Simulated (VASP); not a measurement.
# BaAu2 (P6/mmm) in VASP: further runs

The runs below take BaAu2 through single point, with r2SCAN.

Program: VASP 6.6.1. These are calculated values, not measurements. Logs are shortened: lines on timing, memory, paths and dates and some standing lists are left out, and cuts for length are marked.

**1. The cell of the first run**

Symmetry: P6/mmm, No. 191, hexagonal system. Conventional cell: a = 4.804 Å, b = 4.804 Å, c = 4.119 Å, α = 90.00°, β = 90.00°, γ = 120.00°. Ba (site symmetry 6/mmm) has 12 Au at 3.45 Å and 2 Ba at 4.12 Å within 4.5 Å. Within 3.7 Å of Au (site symmetry -6m2) lie 3 Au at 2.77 Å and 6 Ba at 3.45 Å.

**2. Single point, r2SCAN**

POSCAR

```
BaAu2
1.0
    4.8040000000      0.0000000000      0.0000000000
   -2.4020000000      4.1603860000      0.0000000000
    0.0000000000      0.0000000000      4.1190000000
Ba Au
1 2
Direct
    0.0000000000      0.0000000000      0.0000000000
    0.3333333333      0.6666666667      0.5000000000
    0.6666666667      0.3333333333      0.5000000000
```

INCAR.step1

```
SYSTEM = BaAu2
PREC = Accurate
ENCUT = 520
ISMEAR = 0
SIGMA = 0.3
LREAL = .False.
LASPH = .True.
NELM = 60
NBANDS = 23
GGA = PE
ALGO = Normal
EDIFF = 1E-4
LWAVE = .True.
LCHARG = .False.
```

INCAR.step2

```
SYSTEM = BaAu2
PREC = Accurate
ENCUT = 520
EDIFF = 1E-7
ISMEAR = 0
SIGMA = 0.3
LREAL = .False.
LASPH = .True.
NELM = 60
ALGO = Normal
ISIF = 2
LWAVE = .False.
LCHARG = .False.
METAGGA = R2SCAN
LMIXTAU = .True.
NBANDS = 23
ISTART = 1
```

KPOINTS

```
regular mesh
0
Gamma
  8 8 8
  0 0 0
```

Potentials or basis: VASP PAW PBE potentials, release 64 (Ba_sv, Au).

Launch:

```console
cat potpaw_PBE.64/Ba_sv/POTCAR potpaw_PBE.64/Au/POTCAR > POTCAR
cp INCAR.step1 INCAR
mpirun -np 1 vasp_std > vasp.out
cp INCAR.step2 INCAR
mpirun -np 1 vasp_std > vasp.out
```

OUTCAR:

```text
SYSTEM = BaAu2
   PREC = Accurate
   ENCUT = 520
   EDIFF = 1E-7
   ISMEAR = 0
   LREAL = .False.
   LASPH = .True.
   NELM = 60
   ISIF = 2
   METAGGA = R2SCAN
   ISTART = 1

 ion  position               nearest neighbor table
   1  0.000  0.000  0.000-   2 3.45   2 3.45   3 3.45   3 3.45   2 3.45   3 3.45   2 3.45   3 3.45
                             3 3.45   3 3.45   2 3.45   2 3.45
   2  0.333  0.667  0.500-   3 2.77   3 2.77   3 2.77   1 3.45   1 3.45   1 3.45   1 3.45   1 3.45
                             1 3.45
   3  0.667  0.333  0.500-   2 2.77   2 2.77   2 2.77   1 3.45   1 3.45   1 3.45   1 3.45   1 3.45
                             1 3.45

  LATTYP: Found a hexagonal cell.
 ALAT       =     4.8040000000
 C/A-ratio  =     0.8574104913

  Lattice vectors:

 A1 = (   4.8040000000,   0.0000000000,   0.0000000000)
 A2 = (  -2.4020000000,   4.1603860000,   0.0000000000)
 A3 = (   0.0000000000,   0.0000000000,   4.1190000000)

Analysis of symmetry for initial positions (statically):
=====================================================================
 Subroutine PRICEL returns:
 Original cell was already a primitive cell.

 Routine SETGRP: Setting up the symmetry group for a
 hexagonal supercell.

 Subroutine GETGRP returns: Found 24 space group operations
 (whereof 24 operations were pure point group operations)
 out of a pool of 24 trial point group operations.

The static configuration has the point symmetry D_6h.

Analysis of symmetry for dynamics (positions and initial velocities):
=====================================================================
 Subroutine PRICEL returns:
 Original cell was already a primitive cell.

 Routine SETGRP: Setting up the symmetry group for a
 hexagonal supercell.

 Subroutine GETGRP returns: Found 24 space group operations
 (whereof 24 operations were pure point group operations)
 out of a pool of 24 trial point group operations.

The dynamic configuration has the point symmetry D_6h.

 Subroutine INISYM returns: Found 24 space group operations
 (whereof 24 operations are pure point group operations),
 and found     1 'primitive' translations

----------------------------------------------------------------------------------------

                                     Primitive cell

  volume of cell :      82.3244

  direct lattice vectors                    reciprocal lattice vectors
     4.804000000  0.000000000  0.000000000     0.208159867  0.120181156  0.000000000
    -2.402000000  4.160386000  0.000000000     0.000000000  0.240362313  0.000000000
     0.000000000  0.000000000  4.119000000     0.000000000  0.000000000  0.242777373

  length of vectors
     4.804000000  4.803999966  4.119000000     0.240362311  0.240362313  0.242777373

  position of ions in fractional coordinates (direct lattice)
     0.000000000  0.000000000  0.000000000
     0.333333333  0.666666667  0.500000000
     0.666666667  0.333333333  0.500000000

  ion indices of the primitive-cell ions
   primitive index   ion index
                 1           1
                 2           2
                 3           3

----------------------------------------------------------------------------------------

 KPOINTS: regular mesh

Automatic generation of k-mesh.
 Grid dimensions read from file:
 generate k-points for:    8    8    8

 Generating k-lattice:

  Cartesian coordinates                     Fractional coordinates (reciprocal lattice)
     0.026019983  0.015022645  0.000000000     0.125000000  0.000000000  0.000000000
     0.000000000  0.030045289  0.000000000     0.000000000  0.125000000  0.000000000
     0.000000000  0.000000000  0.030347172     0.000000000  0.000000000  0.125000000

  Length of vectors
     0.030045289  0.030045289  0.030347172

  Shift w.r.t. Gamma in fractional coordinates (k-lattice)
     0.000000000  0.000000000  0.000000000

 Subroutine IBZKPT returns following result:
 ===========================================

 Found     50 irreducible k-points:

 Following reciprocal coordinates:
            Coordinates               Weight
  0.000000  0.000000  0.000000      1.000000
  0.125000  0.000000  0.000000      6.000000
  0.250000  0.000000  0.000000      6.000000
  0.375000  0.000000  0.000000      6.000000
  0.500000  0.000000  0.000000      3.000000
  0.125000  0.125000  0.000000      6.000000
[... 16 lines left out ...]
  0.250000  0.000000  0.250000     12.000000
  0.375000  0.000000  0.250000     12.000000
 [... further k-points ...]
   k-points           NKPTS =     50   k-points in BZ     NKDIM =     50   number of bands    NBANDS=     23
   number of dos      NEDOS =    301   number of ions     NIONS =      3
   total plane-waves  NPLWV =  41472
   dimension x,y,z NGX =    36 NGY =   36 NGZ =   32
   dimension x,y,z NGXF=    72 NGYF=   72 NGZF=   64
   ions per type =               1   2
   NGX,Y,Z   is equivalent  to a cutoff of  12.46, 12.46, 12.92 a.u.
[... 76 lines left out ...]
     22      10.4763      0.00000
     23      13.5280      0.00000

 k-point     2 :       0.1250    0.0000    0.0000
  band No.  band energies     occupation
      1     -23.8111      2.00000
      2      -8.6522      2.00000
      3      -8.6115      2.00000
      4      -8.4380      2.00000
      5      -1.7454      2.00000
      6      -0.0086      2.00000
[... 15 lines left out ...]
     22      11.4435      0.00000
     23      12.0207      0.00000

 k-point     3 :       0.2500    0.0000    0.0000
  band No.  band energies     occupation
      1     -23.8059      2.00000
      2      -8.7569      2.00000
      3      -8.6243      2.00000
      4      -8.4391      2.00000
      5      -1.2220      2.00000
      6      -0.2135      2.00000
[... 15 lines left out ...]
     22      10.9047      0.00000
     23      11.0868      0.00000

 k-point     4 :       0.3750    0.0000    0.0000
  band No.  band energies     occupation
      1     -23.8007      2.00000
      2      -8.8534      2.00000
      3      -8.6371      2.00000
      4      -8.4404      2.00000
      5      -0.7242      2.00000
      6      -0.4309      2.00000
[... 15 lines left out ...]
     22      10.6225      0.00000
     23      12.2461      0.00000

 k-point     5 :       0.5000    0.0000    0.0000
  band No.  band energies     occupation
      1     -23.7985      2.00000
      2      -8.8913      2.00000
      3      -8.6424      2.00000
      4      -8.4410      2.00000
      5      -0.7237      2.00000
      6      -0.2907      2.00000
[... 15 lines left out ...]
     22      10.6481      0.00000
     23      12.7102      0.00000

 k-point     6 :       0.1250    0.1250    0.0000
  band No.  band energies     occupation
      1     -23.8074      2.00000
      2      -8.7221      2.00000
      3      -8.6258      2.00000
      4      -8.4388      2.00000
      5      -1.3817      2.00000
      6      -0.1153      2.00000
[... 15 lines left out ...]
     22      10.9801      0.00000
     23      11.4778      0.00000

 k-point     7 :       0.2500    0.1250    0.0000
  band No.  band energies     occupation
      1     -23.8022      2.00000
      2      -8.8095      2.00000
      3      -8.6503      2.00000
      4      -8.4401      2.00000
      5      -0.8484      2.00000
      6      -0.4182      2.00000
[... 353 lines left out ...]
     22      10.8053      0.00000
     23      12.9327      0.00000

 k-point    21 :       0.0000    0.0000    0.2500
  band No.  band energies     occupation
      1     -23.7914      2.00000
      2      -8.7995      2.00000
      3      -8.5706      2.00000
      4      -8.5706      2.00000
      5      -1.3784      2.00000
      6       0.1585      2.00000
[... 15 lines left out ...]
     22       9.4710      0.00000
     23      12.3878      0.00000

 k-point    22 :       0.1250    0.0000    0.2500
  band No.  band energies     occupation
      1     -23.7896      2.00000
      2      -8.7913      2.00000
      3      -8.6052      2.00000
      4      -8.5785      2.00000
      5      -1.3019      2.00000
      6       0.0946      2.00000
[... 15 lines left out ...]
     22       9.8836      0.00000
     23      11.7365      0.00000

 k-point    23 :       0.2500    0.0000    0.2500
  band No.  band energies     occupation
      1     -23.7852      2.00000
      2      -8.7751      2.00000
      3      -8.6829      2.00000
      4      -8.5973      2.00000
      5      -1.1030      2.00000
      6      -0.1075      2.00000
[... 15 lines left out ...]
     22      11.0842      0.00000
     23      12.5628      0.00000

 k-point    24 :       0.3750    0.0000    0.2500
  band No.  band energies     occupation
      1     -23.7808      2.00000
      2      -8.7877      2.00000
      3      -8.7289      2.00000
      4      -8.6160      2.00000
      5      -0.8371      2.00000
      6      -0.3365      2.00000
[... 15 lines left out ...]
     22      11.4364      0.00000
     23      12.5232      0.00000

 [... further k-points ...]

------------------------ aborting loop because EDIFF is reached ----------------------------------------

  FORCE on cell =-STRESS in cart. coord.  units (eV):
  Direction    XX          YY          ZZ          XY          YZ          ZX
  --------------------------------------------------------------------------------------
  -------------------------------------------------------------------------------------
  Total        1.2283944      1.2283944      1.0966297      0.0000000      0.0000000      0.0000000
  in kB       23.9067198     23.9067194     21.3423465      0.0000000      0.0000000      0.0000000
  external PRESSURE =      23.0519285 kB  Pullay stress =       0.0000000 kB

 VOLUME and BASIS-vectors are now :
 -----------------------------------------------------------------------------
  energy-cutoff  :      520.00
  volume of cell :       82.32
      direct lattice vectors                 reciprocal lattice vectors
     4.804000000  0.000000000  0.000000000     0.208159867  0.120181156  0.000000000
    -2.402000000  4.160386000  0.000000000     0.000000000  0.240362313  0.000000000
     0.000000000  0.000000000  4.119000000     0.000000000  0.000000000  0.242777373

 POSITION                                       TOTAL-FORCE (eV/Angst)
 -----------------------------------------------------------------------------------
      0.00000      0.00000      0.00000         0.000000      0.000000     -0.000000
     -0.00000      2.77359      2.05950        -0.000000     -0.000000      0.000000
      2.40200      1.38680      2.05950         0.000000      0.000000     -0.000000
 -----------------------------------------------------------------------------------
    total drift:                                0.000000     -0.000000     -0.000000

  FREE ENERGIE OF THE ION-ELECTRON SYSTEM (eV)
  ---------------------------------------------------
  free  energy   TOTEN  =      -130.0292720561 eV

  energy  without entropy=     -129.9913734564  energy(sigma->0) =     -130.01032276
```

Run time: 4 min. Hardware: 1 thread of AMD EPYC 9R45 (Zen 5), shared host; peak memory 0.23 GiB.

Results:

| Quantity | Value |
| --- | --- |
| Free energy | -130.0293 eV |
| Pressure | 2.3 GPa |
| Band gap on the k mesh | zero (bands 16 and 17 overlap by 1.83 eV) |

Stress tensor (GPa, compression positive):
```
2.39 0.00 0.00
0.00 2.39 0.00
0.00 0.00 2.13
```

Caveat: so wide a smearing shifts energies and pressures; the PAW data sets were made with another functional, which shifts forces and pressure a little; spin-orbit coupling is left out, which moves the levels of the heavy elements.

**3. Single point, r2SCAN**

POSCAR is that of step 2.

INCAR.step1

```
SYSTEM = BaAu2
ALGO = Normal
EDIFF = 1E-4
ENCUT = 520
GGA = PE
ISMEAR = 0
LASPH = .True.
LCHARG = .False.
LREAL = .False.
LWAVE = .True.
NBANDS = 23
NELM = 100
PREC = Accurate
SIGMA = 0.2
```

INCAR.step2

```
SYSTEM = BaAu2
ALGO = Normal
EDIFF = 1E-6
ENCUT = 520
ISIF = 2
ISMEAR = 0
ISTART = 1
LASPH = .True.
LCHARG = .False.
LMIXTAU = .True.
LREAL = .False.
LWAVE = .False.
METAGGA = R2SCAN
NBANDS = 23
NELM = 100
PREC = Accurate
SIGMA = 0.2
```

KPOINTS

```
k-points
0
Gamma
  8 8 8
  0 0 0
```

Potentials or basis: VASP PAW PBE potentials, release 64 (Ba_sv, Au).

Launch:

```console
cat potpaw_PBE.64/Ba_sv/POTCAR potpaw_PBE.64/Au/POTCAR > POTCAR
cp INCAR.step1 INCAR
mpirun -np 1 vasp_std > vasp.out
cp INCAR.step2 INCAR
mpirun -np 1 vasp_std > vasp.out
```

It took 3 min on 1 thread of AMD EPYC 9R45 (Zen 5), shared host; peak memory 0.23 GiB.

It converged, with:

| Item | Value |
| --- | --- |
| Free energy | -130.0191 eV |
| Pressure | 2.3 GPa |
| Band gap on the k mesh | zero (bands 16 and 17 overlap by 1.83 eV) |

Stress tensor (GPa, compression positive):
```
2.44 0.00 0.00
0.00 2.44 0.00
0.00 0.00 2.08
```

Levels at points of the mesh, in eV from the Fermi level:
```tsv
k point	band 14	band 15	band 16	band 17	band 18	band 19
(0.00, 0.00, 0.00)	-3.83	-3.83	0.99	0.99	1.86	3.04
(0.50, 0.00, 0.00)	-3.52	-3.30	-2.18	1.88	1.93	2.60
(0.00, 0.00, 0.50)	-3.66	-3.54	-1.84	3.56	3.56	3.96
(0.50, 0.00, 0.50)	-3.24	-2.47	-1.74	-0.02	0.37	1.47
```

Caveat: the PAW data sets were made with another functional, which shifts forces and pressure a little; spin-orbit coupling is left out, which moves the levels of the heavy elements.

**4. Single point, r2SCAN**

POSCAR is that of step 3.

INCAR.step1

```
SYSTEM = BaAu2
PREC = Accurate
ENCUT = 520
ISMEAR = 0
SIGMA = 0.1
LREAL = .False.
LASPH = .True.
NELM = 100
NBANDS = 23
GGA = PE
ALGO = Normal
EDIFF = 1E-4
LWAVE = .True.
LCHARG = .False.
```

INCAR.step2

```
SYSTEM = BaAu2
PREC = Accurate
ENCUT = 520
EDIFF = 1E-7
ISMEAR = 0
SIGMA = 0.1
LREAL = .False.
LASPH = .True.
NELM = 100
ALGO = Normal
ISIF = 2
LWAVE = .False.
LCHARG = .True.
METAGGA = R2SCAN
LMIXTAU = .True.
LELF = .True.
LVHAR = .True.
NBANDS = 23
ISTART = 1
```

KPOINTS

```
Automatic mesh
0
Gamma
  8 8 8
  0 0 0
```

Launch:

```console
cat potpaw_PBE.64/Ba_sv/POTCAR potpaw_PBE.64/Au/POTCAR > POTCAR
cp INCAR.step1 INCAR
mpirun -np 1 vasp_std > vasp.out
cp INCAR.step2 INCAR
mpirun -np 1 vasp_std > vasp.out
```

It took 3.9 min on 1 thread of AMD EPYC 9R45 (Zen 5), shared host; peak memory 0.23 GiB.

It converged, with:

```yaml
Free_energy: -130.0131 eV
Pressure: 2.3 GPa
Band_gap_on_the_k_mesh: zero (bands 16 and 17 overlap by 1.83 eV)
```

Stress tensor (GPa, compression positive):
```
2.48 0.00 0.00
0.00 2.48 0.00
0.00 0.00 2.00
```

Levels at points of the mesh, in eV from the Fermi level:
```csv
k point,band 14,band 15,band 16,band 17,band 18,band 19
"(0.00, 0.00, 0.00)",-3.84,-3.84,0.98,0.98,1.84,3.03
"(0.50, 0.00, 0.00)",-3.54,-3.31,-2.19,1.87,1.92,2.59
"(0.00, 0.00, 0.50)",-3.67,-3.55,-1.85,3.55,3.55,3.94
"(0.50, 0.00, 0.50)",-3.25,-2.49,-1.75,-0.04,0.36,1.46
```

Caveat: the PAW data sets were made with another functional, which shifts forces and pressure a little; spin-orbit coupling is left out, which moves the levels of the heavy elements.

**5. Single point, r2SCAN**

POSCAR is that of step 4.

INCAR.step1

```
SYSTEM = BaAu2
ALGO     = Normal         ! electronic algorithm
EDIFF    = 1E-4           ! SCF threshold, eV
ENCUT    = 520            ! plane-wave cutoff, eV
GGA      = PE             ! functional
ISMEAR   = 0              ! smearing method
LASPH    = .TRUE.         ! aspherical terms in the spheres
LCHARG   = .FALSE.        ! write CHGCAR
LREAL    = .FALSE.        ! projectors in reciprocal space
LWAVE    = .TRUE.         ! write WAVECAR
NBANDS   = 23             ! bands
NELM     = 80             ! most SCF steps
PREC     = Accurate       ! precision mode
SIGMA    = 0.05           ! smearing width, eV
```

INCAR.step2

```
SYSTEM = BaAu2
ALGO     = Normal         ! electronic algorithm
EDIFF    = 1E-6           ! SCF threshold, eV
ENCUT    = 520            ! plane-wave cutoff, eV
ISIF     = 2              ! what is computed and relaxed
ISMEAR   = 0              ! smearing method
ISTART   = 1            
LASPH    = .TRUE.         ! aspherical terms in the spheres
LCHARG   = .FALSE.        ! write CHGCAR
LMIXTAU  = .TRUE.       
LREAL    = .FALSE.        ! projectors in reciprocal space
LWAVE    = .FALSE.        ! write WAVECAR
METAGGA  = R2SCAN         ! meta-GGA
NBANDS   = 23             ! bands
NELM     = 80             ! most SCF steps
PREC     = Accurate       ! precision mode
SIGMA    = 0.05           ! smearing width, eV
```

KPOINTS

```
k-points
0
G
  8 8 8
  0 0 0
```

Launch:

```console
cat potpaw_PBE.64/Ba_sv/POTCAR potpaw_PBE.64/Au/POTCAR > POTCAR
cp INCAR.step1 INCAR
mpirun -np 1 vasp_std > vasp.out
cp INCAR.step2 INCAR
mpirun -np 1 vasp_std > vasp.out
```

Wall time 2.7 min (1 thread of AMD EPYC 9R45 (Zen 5), shared host); peak memory 0.23 GiB.

The run converged. Its results:

```yaml
Free_energy: -130.0114 eV
Pressure: 2.3 GPa
Band_gap_on_the_k_mesh: zero (bands 16 and 17 overlap by 1.83 eV)
```

Stress tensor (GPa, compression positive):
```
2.50 0.00 0.00
0.00 2.50 0.00
0.00 0.00 1.97
```

Levels at points of the mesh, in eV from the Fermi level:
```
           k point  band 13  band 14  band 15  band 16  band 17  band 18  band 19  band 20
(0.00, 0.00, 0.00)    -4.15    -3.83    -3.83     0.99     0.99     1.85     3.04     3.98
(0.50, 0.00, 0.00)    -3.59    -3.53    -3.30    -2.18     1.88     1.92     2.60     4.52
(0.00, 0.00, 0.50)    -3.66    -3.66    -3.54    -1.84     3.56     3.56     3.96     3.96
(0.50, 0.00, 0.50)    -3.66    -3.24    -2.48    -1.74    -0.03     0.37     1.47     5.13
```

Caveat: the PAW data sets were made with another functional, which shifts forces and pressure a little; spin-orbit coupling is left out, which moves the levels of the heavy elements.

**6. The runs side by side**

| smearing | gap on the mesh (eV) | pressure (GPa) |
| --- | --- | --- |
| gaussian 0.3 eV | none | 2.3 |
| gaussian 0.2 eV | none | 2.3 |
| gaussian 0.1 eV | none | 2.3 |
| gaussian 0.05 eV | none | 2.3 |

Alike in all rows: task single point; level r2SCAN; potentials or basis VASP PAW PBE potentials, release 64 (Ba_sv, Au); no spin polarisation; cell as given; k mesh 8 × 8 × 8; cutoff (eV) 520.

Caveats: the PAW data sets were made with another functional, which shifts forces and pressure a little; spin-orbit coupling is left out, which moves the levels of the heavy elements; so wide a smearing shifts energies and pressures (at least some runs).

Total energies depend on the potentials used, so only differences within one code and one set of settings carry meaning.
